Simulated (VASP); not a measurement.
# TiSe2: structure and properties in VASP, part 2 of 7

Aim: relax TiSe2 with PBEsol, compute its properties on that cell and hold them against experiment. The start is a cell from a database of measured crystal structures.

VASP 6.6.1, plane waves and PAW; the level of theory is named at each step.

Still holding for the runs below: This run has no spin polarisation, although Ti can carry a moment. The k-mesh is coarse for a metal.

So far. Step 3 (Full relaxation (PBEsol)): It ends with a largest force of 0.004 eV/Å and a pressure of -0.01 GPa. The volume lies -5.0 % from that of the database's start, which holds the thermal and zero-point expansion of its experiment. The relaxed cell has a = 3.474, c = 5.909 Å (conventional setting).

## Step 4: Second relaxation

Level of this step: PBEsol, no spin polarisation; plane waves and PAW (Ti_sv, Se) (VASP).

The basis stayed that of the start cell while the cell moved. A rerun from the cell reached resets it; the error of the finite cutoff stays.

File INCAR:

```
SYSTEM = TiSe2
PREC = Accurate
ENCUT = 400
EDIFF = 1E-06
NELM = 100
ISMEAR = 0
SIGMA = 0.05
LREAL = .FALSE.
ALGO = Normal
GGA = PS
NBANDS = 18
LASPH = .TRUE.
LORBIT = 11
LWAVE = .FALSE.
LCHARG = .FALSE.
KPAR = 2
IBRION = 2
NSW = 60
ISIF = 3
EDIFFG = -0.01
```

File POSCAR:

```
TiSe2
1.0
    3.4739515096      0.0000000000      0.0000000000
   -1.7369757548      3.0085302589      0.0000000000
    0.0000000000      0.0000000000      5.9088060122
Ti Se
1 2
Direct
    0.0000000000      0.0000000000      0.0000000000
    0.3333333333      0.6666666667      0.2616257203
    0.6666666667      0.3333333333      0.7383742797
```

File KPOINTS:

```
Automatic mesh
0
Gamma
7 7 4
0 0 0
```

PAW data sets: Ti_sv and Se (PBE family, release 64).

Started as:

```bash
$ mpirun -np 2 vasp_std
```

What it wrote:

```text
[... set-up lines as in an earlier step ...]
 entering main loop
       N       E                     dE             d eps       ncg     rms          rms(c)
DAV:   1     0.180874076023E+03    0.18087E+03   -0.10004E+04  1008   0.110E+03
DAV:   2    -0.602243936480E+01   -0.18690E+03   -0.18218E+03  1102   0.308E+02
DAV:   3    -0.218573388182E+02   -0.15835E+02   -0.15448E+02  1454   0.879E+01
DAV:   4    -0.223671618167E+02   -0.50982E+00   -0.50894E+00  1310   0.151E+01
DAV:   5    -0.223821527159E+02   -0.14991E-01   -0.14986E-01  1432   0.222E+00    0.127E+01
DAV:   6    -0.210163356601E+02    0.13658E+01   -0.32775E+01  1144   0.435E+01    0.105E+01
DAV:   7    -0.197176816896E+02    0.12987E+01   -0.20486E+01  1294   0.310E+01    0.485E+00
DAV:   8    -0.195021820027E+02    0.21550E+00   -0.24172E+00  1118   0.125E+01    0.180E+00
DAV:   9    -0.194599633210E+02    0.42219E-01   -0.27520E-01  1152   0.416E+00    0.443E-01
DAV:  10    -0.194605622204E+02   -0.59890E-03   -0.18923E-02  1266   0.108E+00    0.243E-01
DAV:  11    -0.194606069951E+02   -0.44775E-04   -0.11154E-02  1464   0.690E-01    0.179E-01
DAV:  12    -0.194600642311E+02    0.54276E-03   -0.20004E-03  1286   0.289E-01    0.517E-02
DAV:  13    -0.194600451727E+02    0.19058E-04   -0.99575E-05  1308   0.648E-02    0.115E-02
DAV:  14    -0.194600463418E+02   -0.11691E-05   -0.36747E-06  1128   0.143E-02    0.670E-03
DAV:  15    -0.194600459410E+02    0.40084E-06   -0.31517E-06   876   0.101E-02
   1 F= -.19460046E+02 E0= -.19459185E+02  d E =-.194600E+02
 curvature:   0.00 expect dE= 0.000E+00 dE for cont linesearch  0.000E+00
 trial: gam= 0.00000 g(F)=  0.369E-05 g(S)=  0.325E-04 ort = 0.000E+00 (trialstep = 0.100E+01)
 search vector abs. value=  0.362E-04
 bond charge predicted
       N       E                     dE             d eps       ncg     rms          rms(c)
DAV:   1    -0.194603556698E+02   -0.30933E-03   -0.64829E-03  1296   0.929E-01    0.157E-01
DAV:   2    -0.194604028933E+02   -0.47224E-04   -0.42002E-03  1104   0.567E-01    0.122E-01
DAV:   3    -0.194600732174E+02    0.32968E-03   -0.19785E-03  1206   0.308E-01    0.391E-02
DAV:   4    -0.194600508482E+02    0.22369E-04   -0.16565E-04  1204   0.110E-01    0.114E-02
DAV:   5    -0.194600543814E+02   -0.35332E-05   -0.11874E-05  1286   0.221E-02    0.710E-03
DAV:   6    -0.194600566415E+02   -0.22601E-05   -0.30628E-06  1134   0.774E-03    0.474E-03
DAV:   7    -0.194600574371E+02   -0.79560E-06   -0.92390E-07   662   0.534E-03
   2 F= -.19460057E+02 E0= -.19459194E+02  d E =-.114961E-04
[...]
3 F= -.19460058E+02 E0= -.19459196E+02  d E =-.125383E-04
[...]
4 F= -.19460058E+02 E0= -.19459196E+02  d E =-.124419E-04
 curvature:  -0.37 expect dE=-0.584E-05 dE for cont linesearch -0.937E-08
 trial: gam= 0.46400 g(F)=  0.108E-04 g(S)=  0.502E-05 ort =-0.959E-06 (trialstep = 0.948E+00)
 search vector abs. value=  0.227E-04
 bond charge predicted
       N       E                     dE             d eps       ncg     rms          rms(c)
DAV:   1    -0.194600720313E+02   -0.13554E-04   -0.85279E-04  1022   0.268E-01    0.201E-02
DAV:   2    -0.194600682266E+02    0.38047E-05   -0.47838E-05  1094   0.537E-02    0.110E-02
DAV:   3    -0.194600663406E+02    0.18861E-05   -0.55618E-06  1188   0.142E-02    0.603E-03
DAV:   4    -0.194600658927E+02    0.44785E-06   -0.41730E-06   860   0.163E-02
   5 F= -.19460066E+02 E0= -.19459203E+02  d E =-.750977E-05
 trial-energy change:   -0.000008  1 .order   -0.000008   -0.000015   -0.000001
 step:   1.0505(harm=  1.0505)  dis= 0.00068  next Energy=   -19.460066 (dE=-0.809E-05)
 reached required accuracy - stopping structural energy minimisation
```

Elapsed: 17 s, on 2 MPI ranks of Intel Xeon 6975P-C (Granite Rapids), shared host; peak memory 0.31 GiB; 33 s of CPU time.

From OUTCAR (step 4):

```text
  LATTYP: Found a hexagonal cell.
 ALAT       =     3.4739515096
 C/A-ratio  =     1.7008890296

The static configuration has the point symmetry D_3d.

 Found     28 irreducible k-points:

   ENCUT  =  400.0 eV  29.40 Ry    5.42 a.u.   5.67  5.67  9.64*2*pi/ulx,y,z

   NELECT =      24.0000    total number of electrons

 E-fermi :   5.2391

 k-point     1 :       0.0000    0.0000    0.0000
  band No.  band energies     occupation
    ...
      5      -8.9943      2.00000
      6      -7.4174      2.00000
      7      -0.4691      2.00000
      8       2.9848      2.00000
      9       2.9848      2.00000
     10       5.5147      0.00000
     11       5.7494      0.00000
     12       5.7494      0.00000
     13       5.7941      0.00000
     14       5.8698      0.00000
    ...

 k-point     2 :       0.1429    0.0000    0.0000
  band No.  band energies     occupation
    ...
      7      -0.1593      2.00000
      8       2.4639      2.00000
      9       3.0404      2.00000
     10       3.9882      2.00000
     11       4.8545      2.00000
     12       5.2670      0.42969
     13       5.6823      0.00000
     14       6.3735      0.00000
     15       6.5356      0.00000
     16       8.3372      0.00000
    ...

  Total        0.0057370      0.0057370      0.0034750      0.0000000      0.0000000      0.0000000
  in kB        0.1489781      0.1489781      0.0902383      0.0000000      0.0000000      0.0000000
  external PRESSURE =       0.1293982 kB  Pullay stress =       0.0000000 kB

  energy-cutoff  :      400.00
  volume of cell :       61.70
      direct lattice vectors                 reciprocal lattice vectors
     3.472168969 -0.000000000 -0.000000000     0.288004417  0.166279428  0.000000000
    -1.736084484  3.006986533  0.000000000     0.000000000  0.332558856  0.000000000
     0.000000000  0.000000000  5.909382838    -0.000000000 -0.000000000  0.169222409

 POSITION                                       TOTAL-FORCE (eV/Angst)
 -----------------------------------------------------------------------------------
      1.73608      3.00699      0.00000         0.000000      0.000000      0.000000
     -0.00000      2.00466      1.54688        -0.000000      0.000000      0.001947
      1.73608      1.00233      4.36250        -0.000000      0.000000     -0.001947
 -----------------------------------------------------------------------------------
    total drift:                                0.000000     -0.000000     -0.000000

  FREE ENERGIE OF THE ION-ELECTRON SYSTEM (eV)
  ---------------------------------------------------
  free  energy   TOTEN  =       -19.4600658927 eV

  energy  without entropy=      -19.4583409319  energy(sigma->0) =      -19.45920341

 total charge
# of ion       s       p       d       tot
------------------------------------------
    1        2.182   6.171   1.876  10.229
    2        1.475   2.345   0.040   3.861
    3        1.475   2.345   0.040   3.861
--------------------------------------------------
tot          5.133  10.862   1.955  17.950

[... 4 parts as in an earlier step ...]

[... 7 further parts left out ...]
```

CONTCAR:

```
TiSe2
   1.00000000000000
     3.4721689685899060   -0.0000000000000000   -0.0000000000000000
    -1.7360844842949530    3.0069865331018617    0.0000000000000000
     0.0000000000000000    0.0000000000000000    5.9093828376334745
  Ti              Se
     1     2
Direct
     1.0000000000000000    1.0000000000000000    0.0000000000000000
     0.3333333332999970    0.6666666667000030    0.2617671070046522
     0.6666666667000030    0.3333333332999970    0.7382328929953479
```

Little changed from the start: no atom moved by 0.005 Å and no cell edge by 0.1 %.

Numbers from this step:

* Fermi energy: 5.239 eV
* pressure: 0.01294 GPa
* SCF cycles over all ionic steps: 34

It ends with a largest force of 0.002 eV/Å and a pressure of 0.01 GPa. The volume moved by only 0.09 %, so the volume is settled.

## Step 5: Density, ELF and potential (PBEsol)

A single point on the relaxed cell gives a clean self-consistent state, with density, ELF and potential written out.

INCAR, as its differences from that of step 4:

```diff
@@ -14,7 +14,5 @@
 LWAVE = .FALSE.
-LCHARG = .FALSE.
-KPAR = 2
-IBRION = 2
-NSW = 60
-ISIF = 3
-EDIFFG = -0.01
+LCHARG = .TRUE.
+ISIF = 2
+LELF = .TRUE.
+LVHAR = .TRUE.
```

File POSCAR:

```
TiSe2
1.0
    3.4721689686      0.0000000000      0.0000000000
   -1.7360844843      3.0069865331      0.0000000000
    0.0000000000      0.0000000000      5.9093828376
Ti Se
1 2
Direct
    0.0000000000      0.0000000000      0.0000000000
    0.3333333333      0.6666666667      0.2617671070
    0.6666666667      0.3333333333      0.7382328930
```

KPOINTS is that of step 4.

Started as:

```bash
$ mpirun -np 2 vasp_std
```

What it wrote:

```text
[banner, memory and clock lines left out]
running    2 mpi-ranks, on    1 nodes
 distrk:  each k-point on    2 cores,    1 groups
 distr:  one band on    1 cores,    2 groups

 POSCAR found type information on POSCAR TiSe
 POSCAR found :  2 types and       3 ions
 [... a notice as in an earlier step ...]

 LDA part: xc-table for (Slater+PW92), standard interpolation
 POSCAR, INCAR and KPOINTS ok, starting setup
 FFT: planning ... GRIDC
 FFT: planning ... GRID_SOFT
 FFT: planning ... GRID
 WAVECAR not read
 entering main loop
       N       E                     dE             d eps       ncg     rms          rms(c)
DAV:   1     0.185668957656E+03    0.18567E+03   -0.10020E+04  1008   0.110E+03
DAV:   2    -0.530968897704E+01   -0.19098E+03   -0.18600E+03  1108   0.311E+02
DAV:   3    -0.218024364881E+02   -0.16493E+02   -0.16099E+02  1416   0.904E+01
DAV:   4    -0.223594263842E+02   -0.55699E+00   -0.55575E+00  1330   0.157E+01
DAV:   5    -0.223767535310E+02   -0.17327E-01   -0.17320E-01  1408   0.232E+00    0.128E+01
DAV:   6    -0.210183386544E+02    0.13584E+01   -0.32761E+01  1136   0.435E+01    0.105E+01
DAV:   7    -0.197151588826E+02    0.13032E+01   -0.20471E+01  1298   0.310E+01    0.486E+00
DAV:   8    -0.195011763930E+02    0.21398E+00   -0.24163E+00  1118   0.125E+01    0.179E+00
DAV:   9    -0.194599330090E+02    0.41243E-01   -0.27158E-01  1158   0.414E+00    0.453E-01
DAV:  10    -0.194604127635E+02   -0.47975E-03   -0.18272E-02  1268   0.107E+00    0.239E-01
DAV:  11    -0.194605740686E+02   -0.16131E-03   -0.10795E-02  1478   0.677E-01    0.184E-01
DAV:  12    -0.194599905133E+02    0.58356E-03   -0.21779E-03  1304   0.301E-01    0.506E-02
DAV:  13    -0.194599741827E+02    0.16331E-04   -0.90922E-05  1242   0.630E-02    0.120E-02
DAV:  14    -0.194599753227E+02   -0.11400E-05   -0.35873E-06  1140   0.140E-02    0.711E-03
DAV:  15    -0.194599748338E+02    0.48891E-06   -0.31984E-06   878   0.102E-02
   1 F= -.19459975E+02 E0= -.19459114E+02  d E =-.172199E-02
```

Run time: 7.2 s. Hardware: 2 MPI ranks; peak memory 0.25 GiB.

From OUTCAR (step 5):

```text
  LATTYP: Found a hexagonal cell.
 ALAT       =     3.4721689686
 C/A-ratio  =     1.7019283598

The static configuration has the point symmetry D_3d.

 Found     28 irreducible k-points:

   ENCUT  =  400.0 eV  29.40 Ry    5.42 a.u.   5.66  5.66  9.64*2*pi/ulx,y,z

   NELECT =      24.0000    total number of electrons

 E-fermi :   5.2393

 k-point     1 :       0.0000    0.0000    0.0000
  band No.  band energies     occupation
    ...
      5      -8.9944      2.00000
      6      -7.4175      2.00000
      7      -0.4692      2.00000
      8       2.9850      2.00000
      9       2.9850      2.00000
     10       5.5145      0.00000
     11       5.7500      0.00000
     12       5.7500      0.00000
     13       5.7946      0.00000
     14       5.8697      0.00000
    ...

 k-point     2 :       0.1429    0.0000    0.0000
  band No.  band energies     occupation
    ...
      7      -0.1595      2.00000
      8       2.4640      2.00000
      9       3.0406      2.00000
     10       3.9883      2.00000
     11       4.8547      2.00000
     12       5.2668      0.43570
     13       5.6828      0.00000
     14       6.3739      0.00000
     15       6.5359      0.00000
     16       8.3375      0.00000
    ...

  Total       -0.0040364     -0.0040364     -0.0150791      0.0000000     -0.0000000      0.0000000
  in kB       -0.1048177     -0.1048177     -0.3915710      0.0000000     -0.0000000      0.0000000
  external PRESSURE =      -0.2004021 kB  Pullay stress =       0.0000000 kB

  energy-cutoff  :      400.00
  volume of cell :       61.70
      direct lattice vectors                 reciprocal lattice vectors
     3.472168969  0.000000000  0.000000000     0.288004417  0.166279428  0.000000000
    -1.736084484  3.006986533  0.000000000     0.000000000  0.332558856  0.000000000
     0.000000000  0.000000000  5.909382838     0.000000000  0.000000000  0.169222409

 POSITION                                       TOTAL-FORCE (eV/Angst)
 -----------------------------------------------------------------------------------
      0.00000      0.00000      0.00000         0.000000      0.000000      0.000000
     -0.00000      2.00466      1.54688        -0.000000     -0.000000      0.002074
      1.73608      1.00233      4.36250         0.000000      0.000000     -0.002074
 -----------------------------------------------------------------------------------
    total drift:                               -0.000000     -0.000000      0.000000

  FREE ENERGIE OF THE ION-ELECTRON SYSTEM (eV)
  ---------------------------------------------------
  free  energy   TOTEN  =       -19.4599748338 eV

  energy  without entropy=      -19.4582528457  energy(sigma->0) =      -19.45911384

 total charge
# of ion       s       p       d       tot
------------------------------------------
    1        2.182   6.171   1.875  10.228
    2        1.475   2.346   0.040   3.861
    3        1.475   2.346   0.040   3.861
--------------------------------------------------
tot          5.133  10.862   1.955  17.949

[... 5 parts as in an earlier step ...]

[... 5 further parts left out ...]
```

Numbers from this step:

| Quantity | Value |
| --- | --- |
| SCF cycles | 15 |
| pressure | -0.02004 GPa |

Valence electrons inside each PAW sphere by angular momentum. Sphere charges, by row:

| atom | s (e) | p (e) | d (e) | tot (e) |
| --- | --- | --- | --- | --- |
| Ti1 | 2.182 | 6.171 | 1.875 | 10.23 |
| Se2 | 1.475 | 2.346 | 0.04 | 3.861 |
| Se3 | 1.475 | 2.346 | 0.04 | 3.861 |

Valence density in the ac plane at fractional y = 0.000, with atoms of Ti within 0.2 Å of it. It is the smooth field of the valence electrons, not physical close to the nuclei.

Values in e/Å³, 23 rows by 14 columns, each cell a mean:
```
11  8  4  1  0  0  0  0  0  0  0  2  5  9
 5  4  2  1  0  0  0  0  0  0  0  1  2  4
 2  1  1  0  0  0  0  0  0  0  0  0  1  1
 0  0  0  0  0  0  0  0  0  0  0  0  0  0
 0  0  0  0  0  0  0  0  0  0  0  0  0  0
 0  0  0  0  0  0  0  0  0  0  0  0  0  0
 0  0  0  0  0  0  0  0  0  0  0  0  0  0
 0  0  0  0  0  0  0  0  0  0  0  0  0  0
 0  0  0  0  0  0  0  0  0  0  0  0  0  0
 0  0  0  0  0  0  0  0  0  0  0  0  0  0
 0  0  0  0  0  0  0  0  0  0  0  0  0  0
 0  0  0  0  0  0  0  0  0  0  0  0  0  0
 0  0  0  0  0  0  0  0  0  0  0  0  0  0
 0  0  0  0  0  0  0  0  0  0  0  0  0  0
 0  0  0  0  0  0  0  0  0  0  0  0  0  0
 0  0  0  0  0  0  0  0  0  0  0  0  0  0
 0  0  0  0  0  0  0  0  0  0  0  0  0  0
 0  0  0  0  0  0  0  0  0  0  0  0  0  0
 0  0  0  0  0  0  0  0  0  0  0  0  0  0
 1  1  0  0  0  0  0  0  0  0  0  0  1  1
 4  3  2  1  0  0  0  0  0  0  0  1  2  4
10  7  3  1  0  0  0  0  0  0  0  1  4  8
14 10  5  1  0  0  0  0  0  0  0  2  6 11
```
Columns run along a (3.5 Å), rows up along c (5.9 Å). Atoms in or near the plane, at fractional coordinates: Ti at (0.00, 0.00).

Electrostatic potential energy in the ac plane at fractional y = 0.000, with atoms of Ti within 0.2 Å of it. With pseudopotentials it is smooth inside the atoms' cores, unlike the true potential.

Ten even steps from '_' (-59 eV) to '@' (5 eV), each cell a mean:
```
____..++%%@@@@@@@@%%##==..__
__..--**%%@@@@@@@@@@%%++--..
--==**%%%%@@@@@@@@@@%%##**==
##%%%%%%@@@@%%%%%%@@@@%%%%##
@@@@@@@@@@%%%%%%%%%%@@@@@@@@
@@@@@@@@@@%%%%%%%%%%@@@@@@@@
@@@@@@@@@@%%%%%%%%@@@@@@@@@@
@@@@@@@@@@@@@@%%@@@@@@@@@@@@
@@@@@@@@@@@@@@@@@@@@@@@@@@@@
@@@@@@@@@@@@@@@@@@@@@@@@@@@@
@@@@@@@@@@@@@@@@@@@@@@@@@@@@
@@@@@@@@@@@@@@@@@@@@@@@@@@@@
@@@@@@@@@@@@@@@@@@@@@@@@@@@@
@@@@@@@@@@@@@@@@@@@@@@@@@@@@
@@@@@@@@@@@@@@@@@@@@@@@@@@@@
@@@@@@@@@@@@%%%%%%@@@@@@@@@@
@@@@@@@@@@%%%%%%%%%%@@@@@@@@
@@@@@@@@@@%%%%%%%%%%@@@@@@@@
%%%%%%@@@@@@%%%%%%@@@@%%%%%%
++++##%%%%@@@@@@@@@@%%%%**++
..::==**%%@@@@@@@@@@%%**--..
____..++%%@@@@@@@@%%##==..__
____..==##%%@@@@@@%%##--____
```
Columns run along a (3.5 Å; values clipped at the 3rd and 97th percentile), rows up along c (5.9 Å). Atoms in or near the plane, at fractional coordinates: Ti at (0.00, 0.00).

ELF in the ac plane at fractional y = 0.000, with atoms of Ti within 0.2 Å of it. It is the smooth field of the valence electrons, not physical close to the nuclei.

Ten even steps from '_' (0.01) to '@' (0.96), each cell a mean:
```
@@%%**::....::--::....--**%%
##**==::..--==++==::..::==**
--::::..--++******==::..::::
____..::++########**==::..__
____::==**##%%%%%%##**--..__
__..::++####%%%%%%##**==::..
__..::==**##%%%%%%##**==::..
____..--++##########++--..__
____..::==++******++--::____
______..::----==----..______
____________......__________
____________......__________
________..::::--::::..______
______::==++******++--..____
____..--++########**++--..__
__..::==**##%%%%%%##**==::..
....::++####%%%%%%##**==::..
__..::==**##%%%%%%##**==::__
____..--**##########++::..__
::::....--++**##**++--....::
**++--::..--++++==--..::==++
@@%%++::....----::....--**%%
@@@@**--....::::::__..--##@@
```
Columns run along a (3.5 Å), rows up along c (5.9 Å). Atoms in or near the plane, at fractional coordinates: Ti at (0.00, 0.00).

In this run the pressure is -0.02 GPa, small enough to go on.

(Part 2 of 7 ends here.)

[Lines on the potential files, build, host, timing and source positions are cut from VASP's logs without a mark.]

[Logs are printed without paths, hosts, clocks, repeated set-up lines and the standing remarks that a program may print on its own settings, such as how far it seeks lower states.]

[Hosts, paths, dates, database ids (printed as entryN), source tags and the programs' standing remarks are cut or masked in the printed files.]

[A measured line is paired with the nearest computed mode of its activity, which favours agreement.]

[In band tables of VASP the shares of atoms and orbitals are scaled to a sum of 1 inside the atoms' spheres.]
